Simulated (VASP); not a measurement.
**HfB2: formation energy of interstitial N**

Wanted: what interstitial N costs in HfB2 and how the lattice relaxes round it. The start is a cell from a database of measured crystal structures.

Main program and level: VASP 6.6.1; SCAN; plane waves and PAW (Hf, B), in the first sound run; inputs show where later runs differ.

Most raw output is cut from this account.

**1. The host crystal**

Symmetry: P6/mmm, No. 191, hexagonal system. Conventional cell: a = 3.140 Å, b = 3.140 Å, c = 3.480 Å, α = 90.00°, β = 90.00°, γ = 120.00°. Nearest to Hf lie 12 B at 2.51 Å. Nearest to B lie 3 B at 1.81 Å and 6 Hf at 2.51 Å. Farther neighbours are not listed.

Coordinates:

```
Hf B
1.0
     3.14000    0.00000    0.00000
    -1.57000    2.71932    0.00000
     0.00000    0.00000    3.48000
Hf B
1 2
Direct
  0.00000 0.00000 0.00000
  0.66667 0.33333 0.50000
  0.33333 0.66667 0.50000
```

**2. Relaxing the host crystal**

First cell and atoms are relaxed at a raised cutoff, so that later runs start from this functional's own cell.

Input file INCAR:

```
SYSTEM = HfB2
PREC = Accurate
ENCUT = 420
EDIFF = 1E-06
NELM = 120
ISMEAR = 0
SIGMA = 0.05
LREAL = .FALSE.
ALGO = Normal
METAGGA = SCAN
LASPH = .TRUE.
NBANDS = 11
LORBIT = 11
LWAVE = .FALSE.
LCHARG = .FALSE.
KPAR = 4
IBRION = 2
NSW = 40
ISIF = 3
EDIFFG = -0.02
POTIM = 0.4
```

Input file POSCAR:

```
HfB2
1.0
    3.1400000000      0.0000000000      0.0000000000
   -1.5700000000      2.7193197679      0.0000000000
    0.0000000000      0.0000000000      3.4800000000
Hf B
1 2
Direct
    0.0000000000      0.0000000000      0.0000000000
    0.6666666667      0.3333333333      0.5000000000
    0.3333333333      0.6666666667      0.5000000000
```

Input file KPOINTS:

```
Automatic mesh
0
Gamma
7 7 6
0 0 0
```

The projector-augmented-wave data sets are Hf and B (PBE family, release 64).

Started as:

```bash
> mpirun -np 4 vasp_std
```

It took 16 s on 4 MPI ranks of Intel Xeon 6975P-C (Granite Rapids), shared host; peak memory 0.56 GiB.

The k-mesh is coarse for a metal. The PAW data sets were made with PBE, which is usual practice but a small mismatch for other functionals. The data set Hf keeps the semicore shell frozen, which is cheaper and a little less accurate. The run keeps the 24 symmetry operations of its start, so it cannot find a distortion of lower symmetry.

The steps of the relaxation:

```csv
step,energy less that of the first step (eV),largest force (eV/Å),pressure (GPa),volume (Å³)
1,0.0000,0.0000,-4.17,29.71
2,-0.0008,0.0000,4.22,28.84
3,-0.0063,0.0000,0.07,29.26
4,-0.0063,0.0000,-0.02,29.26
5,-0.0064,0.0000,-0.06,29.27
```

```csv
"conventional cell, symmetrised",before,after,change
a (Å),3.140,3.121,-0.6 %
b (Å),3.140,3.121,-0.6 %
c (Å),3.480,3.471,-0.3 %
volume (Å³/atom),9.90,9.76,-1.5 %
```

Final coordinates:

```xyz
3
Lattice="3.1207 0.0000 0.0000 -1.5604 2.7026 0.0000 0.0000 0.0000 3.4706" Properties=species:S:1:pos:R:3 pbc="T T T"
Hf    0.0000    0.0000    0.0000
B     1.5604    0.9009    1.7353
B     0.0000    1.8017    1.7353
```

This step gave:

```
electronic cycles       : 30
electrons               : 10
free energy (TOTEN)     : -80.8875 eV
energy at zero smearing : -80.8872 eV
Fermi energy            : 7.802 eV
metallic                : yes
```

The run ended after 5 ionic steps, 0.006 eV below its first step, once forces and stress met EDIFFG = -0.02.

**3. The supercell without the defect**

System of this step: HfB2. The structure is hexagonal, space group P6/mmm (No. 191). The conventional cell has a = 3.121 Å, b = 3.121 Å, c = 3.471 Å, α = 90.00°, β = 90.00°, γ = 120.00°. Nearest to Hf lie 12 B at 2.50 Å. Nearest to B lie 3 B at 1.80 Å and 6 Hf at 2.50 Å. Farther neighbours are not listed.

The same cell, mesh and cutoff without the defect give the energy to subtract and, in a gapped host, the band edges to count from, so that most errors cancel.

Input file INCAR:

```
SYSTEM = HfB2
PREC = Normal
ENCUT = 400
EDIFF = 1E-05
NELM = 120
ISMEAR = 1
SIGMA = 0.2
LREAL = Auto
ALGO = Normal
METAGGA = SCAN
LASPH = .TRUE.
NBANDS = 88
LORBIT = 11
LWAVE = .FALSE.
LCHARG = .FALSE.
KPAR = 4
```

Input file POSCAR:

```
HfB2
1.0
   -4.6810809556      2.7026233499      3.4706352879
    4.6810809556     -2.7026233499      3.4706352879
    4.6810809558      8.1078700497    -10.4119058637
Hf B
12 24
Direct
    0.0000000000      0.0000000000      0.0000000000
    0.5000000000      0.5000000000      0.0000000000
    0.5000000000      0.0000000000      0.1666666667
    0.0000000000      0.5000000000      0.1666666667
    0.0000000000      0.0000000000      0.3333333333
    0.5000000000      0.5000000000      0.3333333333
    0.5000000000      0.0000000000      0.5000000000
    0.0000000000      0.5000000000      0.5000000000
    0.0000000000      0.0000000000      0.6666666667
    0.5000000000      0.5000000000      0.6666666667
    0.5000000000      0.0000000000      0.8333333333
    0.0000000000      0.5000000000      0.8333333333
    0.4166666666      0.5833333333      0.1666666667
    0.9166666666      0.0833333333      0.1666666667
    0.9166666666      0.5833333333      0.3333333333
    0.4166666666      0.0833333334      0.3333333333
    0.4166666666      0.5833333333      0.5000000000
    0.9166666666      0.0833333333      0.5000000000
    0.9166666666      0.5833333333      0.6666666667
    0.4166666666      0.0833333333      0.6666666667
    0.4166666666      0.5833333333      0.8333333333
    0.9166666666      0.0833333333      0.8333333333
    0.9166666666      0.5833333333      0.0000000000
    0.4166666666      0.0833333334      0.0000000000
    0.5833333333      0.4166666666      0.1666666667
    0.0833333333      0.9166666666      0.1666666667
    0.0833333333      0.4166666666      0.3333333333
    0.5833333333      0.9166666666      0.3333333333
    0.5833333333      0.4166666666      0.5000000000
    0.0833333333      0.9166666666      0.5000000000
    0.0833333333      0.4166666666      0.6666666667
    0.5833333333      0.9166666666      0.6666666667
    0.5833333333      0.4166666666      0.8333333333
    0.0833333333      0.9166666666      0.8333333333
    0.0833333333      0.4166666666      0.0000000000
    0.5833333333      0.9166666666      0.0000000000
```

Input file KPOINTS:

```
Automatic mesh
0
Gamma
5 5 5
0 0 0
```

Started as:

```bash
> mpirun -np 4 vasp_std
```

Elapsed: 2.8 min, on 4 MPI ranks; peak memory 2 GiB; 11 min of CPU time.

Numbers from this step:

```
electronic cycles       : 13
electrons               : 120
free energy (TOTEN)     : -970.7789 eV
energy at zero smearing : -970.7822 eV
Fermi energy            : 8.131 eV
```

The host is treated as a metal, as its relaxation found a gap under 0.3 eV or none, and only the neutral defect is run.

**4. Relaxing the atoms**

This step: SCAN; plane waves and PAW (N) (VASP 6.6.1).

System of this step: N2. The cell holds 2 atoms: 2 N. Its edges and angles: a = 11.000 Å, b = 11.500 Å, c = 14.000 Å, α = 90.0°, β = 90.0°, γ = 90.0°. Vacuum lies along a, b and c.

The reference for N is the N2 molecule, relaxed in a box at the cutoff of the large cell.

Input file INCAR:

```
SYSTEM = N
PREC = Normal
ENCUT = 400
EDIFF = 1E-05
NELM = 120
ISMEAR = 0
SIGMA = 0.01
LREAL = Auto
ALGO = Normal
METAGGA = SCAN
LASPH = .TRUE.
NBANDS = 11
LORBIT = 11
LWAVE = .FALSE.
LCHARG = .FALSE.
NCORE = 4
IBRION = 2
NSW = 20
ISIF = 2
EDIFFG = -0.03
POTIM = 0.4
MAXMIX = 40
ISYM = 0
```

Input file POSCAR:

```
N
1.0
   11.0000000000      0.0000000000      0.0000000000
    0.0000000000     11.5000000000      0.0000000000
    0.0000000000      0.0000000000     14.0000000000
N
2
Direct
    0.5000000000      0.5000000000      0.4607142900
    0.5000000000      0.5000000000      0.5392857100
```

Input file KPOINTS:

```
Automatic mesh
0
Gamma
1 1 1
0 0 0
```

PAW data sets: N (PBE family, release 64).

Started as:

```bash
> mpirun -np 4 vasp_gam
```

Wall time 42 s (4 MPI ranks); peak memory 0.87 GiB.

Relaxation path:

```csv
step,energy less that of the first step (eV),largest force (eV/Å)
1,0.0000,1.5325
2,0.7323,11.5720
3,-0.0062,0.0487
4,-0.0062,0.0054
```

This step gave:

```yaml
electronic_cycles: 69
electrons: 10
free_energy_toten: -18.49 eV
gap_between_the_highest_filled_and_lowest_empty_level: 8.862 eV
```

The run ended after 4 ionic steps, 0.006 eV below its first step, once the forces on the free atoms met EDIFFG = -0.03.

Energy at zero smearing: -18.48787 eV.

**5. Reference B**

This step: SCAN; plane waves and PAW (B) (VASP 6.6.1).

System of this step: B. The structure is trigonal, space group R-3m (No. 166). Conventional cell: a = 4.898 Å, b = 4.898 Å, c = 12.524 Å, α = 90.00°, β = 90.00°, γ = 120.00°. B has 6 B at 1.67 to 1.80 Å nearest. Nearest to B lie 5 B at 1.77 to 1.80 Å.

B is not exchanged here; its energy serves the host's formation enthalpy.

Input file INCAR:

```
SYSTEM = B
PREC = Normal
ENCUT = 400
EDIFF = 1E-05
NELM = 120
ISMEAR = 0
SIGMA = 0.1
LREAL = Auto
ALGO = Normal
METAGGA = SCAN
LASPH = .TRUE.
NBANDS = 30
LORBIT = 11
LWAVE = .FALSE.
LCHARG = .FALSE.
KPAR = 4
IBRION = 2
NSW = 25
ISIF = 3
EDIFFG = -0.02
POTIM = 0.4
```

Input file POSCAR:

```
B
1.0
    2.4491963929      1.4140441968      4.1747204365
   -2.4491963929      1.4140441968      4.1747204365
    0.0000000000     -2.8280883935      4.1747204365
B
12
Direct
    0.0099700400      0.6542851200      0.0099700400
    0.0099700400      0.0099700400      0.6542851200
    0.6542851200      0.0099700400      0.0099700400
    0.3457148800      0.9900299600      0.9900299600
    0.9900299600      0.3457148800      0.9900299600
    0.9900299600      0.9900299600      0.3457148800
    0.2205655700      0.6316348300      0.2205655700
    0.2205655700      0.2205655700      0.6316348300
    0.6316348300      0.2205655700      0.2205655700
    0.3683651700      0.7794344300      0.7794344300
    0.7794344300      0.3683651700      0.7794344300
    0.7794344300      0.7794344300      0.3683651700
```

Input file KPOINTS:

```
Automatic mesh
0
Gamma
7 7 7
0 0 0
```

The projector-augmented-wave data sets are B (PBE family, release 64).

Started as:

```bash
> mpirun -np 4 vasp_std
```

It took 54 s on 4 MPI ranks; peak memory 0.73 GiB; 3.6 min of CPU time.

The gap is read on the k-mesh alone, so it is an upper bound where the band edges lie off the mesh. The run keeps the 12 symmetry operations of its start, so it cannot find a distortion of lower symmetry.

Step by step:

```csv
step,energy less that of the first step (eV),largest force (eV/Å),pressure (GPa),volume (Å³)
1,0.0000,0.0333,-1.83,86.75
2,-0.0037,0.0720,0.48,85.92
3,-0.0039,0.0575,0.01,86.09
4,-0.0043,0.0136,-0.01,86.03
```

```csv
"conventional cell, symmetrised",before,after,change
a (Å),4.898,4.884,-0.3 %
b (Å),4.898,4.884,-0.3 %
c (Å),12.524,12.492,-0.3 %
volume (Å³/atom),7.23,7.17,-0.8 %
```

Final coordinates:

```cif
data_structure
_symmetry_space_group_name_H-M 'P 1'
_symmetry_Int_Tables_number 1
_cell_length_a 5.0290
_cell_length_b 5.0290
_cell_length_c 5.0290
_cell_angle_alpha 58.106
_cell_angle_beta 58.106
_cell_angle_gamma 58.106
_cell_volume 86.03
loop_
_atom_site_label
_atom_site_type_symbol
_atom_site_fract_x
_atom_site_fract_y
_atom_site_fract_z
_atom_site_occupancy
B1 B 0.00995 0.65416 0.00995 1
B2 B 0.00995 0.00995 0.65416 1
B3 B 0.65416 0.00995 0.00995 1
B4 B 0.34584 0.99005 0.99005 1
B5 B 0.99005 0.34584 0.99005 1
B6 B 0.99005 0.99005 0.34584 1
B7 B 0.22080 0.63102 0.22080 1
B8 B 0.22080 0.22080 0.63102 1
B9 B 0.63102 0.22080 0.22080 1
B10 B 0.36898 0.77920 0.77920 1
B11 B 0.77920 0.36898 0.77920 1
B12 B 0.77920 0.77920 0.36898 1
```

Numbers from this step:

```yaml
electronic_cycles: 23
electrons: 36
free_energy_toten: -89.5220 eV
fermi_energy: 6.369 eV
metallic: no
gap_on_the_k_mesh: 1.637 eV
least_direct_gap_on_the_k_mesh: 1.990 eV
```

The run ended after 4 ionic steps, 0.004 eV below its first step, once forces and stress met EDIFFG = -0.02.

Energy at zero smearing: -89.52203 eV.

**6. Reference Hf**

This step: SCAN; plane waves and PAW (Hf) (VASP 6.6.1).

System of this step: Hf. Symmetry: P6_3/mmc, No. 194, hexagonal system. Conventional cell: a = 3.200 Å, b = 3.200 Å, c = 5.062 Å, α = 90.00°, β = 90.00°, γ = 120.00°. Nearest to Hf lie 12 Hf at 3.13 to 3.20 Å.

Hf is not exchanged here; its energy serves the host's formation enthalpy.

Edit INCAR of step 5 so:

```diff
@@ -1,2 +1,2 @@
-SYSTEM = B
+SYSTEM = Hf
 PREC = Normal
@@ -5,3 +5,3 @@
 NELM = 120
-ISMEAR = 0
+ISMEAR = 1
 SIGMA = 0.1
@@ -11,3 +11,3 @@
 LASPH = .TRUE.
-NBANDS = 30
+NBANDS = 10
 LORBIT = 11
```

Input file POSCAR:

```
Hf
1.0
    3.2000000000      0.0000000000      0.0000000000
   -1.6000000000      2.7712812921      0.0000000000
    0.0000000000      0.0000000000      5.0624000000
Hf
2
Direct
    0.0000000000      0.0000000000      0.0000000000
    0.3333333333      0.6666666667      0.5000000000
```

Input file KPOINTS:

```
Automatic mesh
0
Gamma
10 10 5
0 0 0
```

Potentials, in the order of the species: Hf (PBE family, release 64).

Started as:

```bash
> mpirun -np 4 vasp_std
```

Run time: 15 s. Hardware: 4 MPI ranks; peak memory 0.51 GiB; 56 s of CPU time.

The steps of the relaxation:

```csv
step,energy less that of the first step (eV),largest force (eV/Å),pressure (GPa),volume (Å³)
1,0.0000,0.0000,-5.48,44.89
2,-0.0139,0.0000,5.23,41.02
3,-0.0393,0.0000,0.18,42.69
4,-0.0393,0.0000,0.03,42.75
5,-0.0394,0.0000,-0.05,42.76
```

```csv
"conventional cell, symmetrised",before,after,change
a (Å),3.200,3.156,-1.4 %
b (Å),3.200,3.156,-1.4 %
c (Å),5.062,4.957,-2.1 %
volume (Å³/atom),22.45,21.38,-4.7 %
```

The relaxed structure:

```
Hf
1.0
     3.15606    0.00000    0.00000
    -1.57803    2.73323    0.00000
     0.00000    0.00000    4.95716
Hf
2
Direct
  0.00000 0.00000 0.00000
  0.33333 0.66667 0.50000
```

This step gave:

```yaml
electronic_cycles: 27
electrons: 8
free_energy_toten: -125.5788 eV
energy_at_zero_smearing: -125.5787 eV
fermi_energy: 5.364 eV
metallic: yes
```

The run ended after 5 ionic steps, 0.039 eV below its first step, once forces and stress met EDIFFG = -0.02.

Energy at zero smearing: -125.57869 eV.

**7. Relaxing the defect**

This step: SCAN; plane waves and PAW (Hf, B, N) (VASP 6.6.1).

System of this step: Hf12B24N. The cell holds 37 atoms: 12 Hf, 24 B and 1 N. Its edges and angles: a = 6.424 Å, b = 6.424 Å, c = 14.002 Å, α = 113.7°, β = 113.7°, γ = 114.6°. It derives from HfB2. Nearest the centre at fractional (0.250, 0.250, 0.000): N37 at 0.00 Å, Hf1 at 1.74 Å, Hf2 at 1.74 Å, B34 at 1.80 Å, B13 at 1.80 Å, B22 at 1.80 Å, B25 at 1.80 Å, B35 at 1.80 Å.

The host is treated as a metal, since its gap is under 0.3 eV or closed. The run keeps 8 symmetry operations, which cuts the number of k-points but bars distortions that break them. The atoms relax at the host's fixed cell.

Input file INCAR:

```
SYSTEM = Hf12B24N
PREC = Normal
ENCUT = 400
EDIFF = 1E-05
NELM = 120
ISMEAR = 1
SIGMA = 0.2
LREAL = Auto
ALGO = Normal
METAGGA = SCAN
LASPH = .TRUE.
NBANDS = 88
LORBIT = 11
LWAVE = .FALSE.
LCHARG = .TRUE.
KPAR = 4
IBRION = 2
NSW = 50
ISIF = 2
EDIFFG = -0.03
POTIM = 0.4
MAXMIX = 40
ISYM = 2
```

Input file POSCAR:

```
Hf12B24N
1.0
   -4.6810809556      2.7026233499      3.4706352879
    4.6810809556     -2.7026233499      3.4706352879
    4.6810809558      8.1078700497    -10.4119058637
Hf B N
12 24 1
Direct
    0.0000000000      0.0000000000      0.0000000000
    0.5000000000      0.5000000000      0.0000000000
    0.5000000000      0.0000000000      0.1666666700
    0.0000000000      0.5000000000      0.1666666700
    0.0000000000      0.0000000000      0.3333333300
    0.5000000000      0.5000000000      0.3333333300
    0.5000000000      0.0000000000      0.5000000000
    0.0000000000      0.5000000000      0.5000000000
    0.0000000000      0.0000000000      0.6666666700
    0.5000000000      0.5000000000      0.6666666700
    0.5000000000      0.0000000000      0.8333333300
    0.0000000000      0.5000000000      0.8333333300
    0.4166666700      0.5833333300      0.1666666700
    0.9166666700      0.0833333300      0.1666666700
    0.9166666700      0.5833333300      0.3333333300
    0.4166666700      0.0833333300      0.3333333300
    0.4166666700      0.5833333300      0.5000000000
    0.9166666700      0.0833333300      0.5000000000
    0.9166666700      0.5833333300      0.6666666700
    0.4166666700      0.0833333300      0.6666666700
    0.4166666700      0.5833333300      0.8333333300
    0.9166666700      0.0833333300      0.8333333300
    0.9166666700      0.5833333300      0.0000000000
    0.4166666700      0.0833333300      0.0000000000
    0.5833333300      0.4166666700      0.1666666700
    0.0833333300      0.9166666700      0.1666666700
    0.0833333300      0.4166666700      0.3333333300
    0.5833333300      0.9166666700      0.3333333300
    0.5833333300      0.4166666700      0.5000000000
    0.0833333300      0.9166666700      0.5000000000
    0.0833333300      0.4166666700      0.6666666700
    0.5833333300      0.9166666700      0.6666666700
    0.5833333300      0.4166666700      0.8333333300
    0.0833333300      0.9166666700      0.8333333300
    0.0833333300      0.4166666700      0.0000000000
    0.5833333300      0.9166666700      0.0000000000
    0.2500000000      0.2500000000      0.0000000000
```

Input file KPOINTS:

```
Automatic mesh
0
Gamma
5 5 5
0 0 0
```

PAW data sets: Hf, B and N (PBE family, release 64).

Started as:

```bash
> mpirun -np 4 vasp_std
```

It took 21 min on 4 MPI ranks; peak memory 2.2 GiB.

This run has no spin polarisation. Its electron count is odd, so without a moment it is a metal by construction. The run keeps the 8 symmetry operations of its start, so it cannot find a distortion of lower symmetry.

(Continued in part 2 of 2.)

[Lines on the potential files, build, host, timing and source positions are cut from VASP's logs without a mark.]

[Logs are printed without paths, hosts, clocks, repeated set-up lines and the standing remarks that a program may print on its own settings, such as how far it seeks lower states.]

[Hosts, paths, dates, database ids (printed as entryN), source tags and the programs' standing remarks are cut or masked in the printed files.]

[Runs that stopped without an error message from VASP are left out.]

[In band tables of VASP the shares of atoms and orbitals are scaled to a sum of 1 inside the atoms' spheres.]
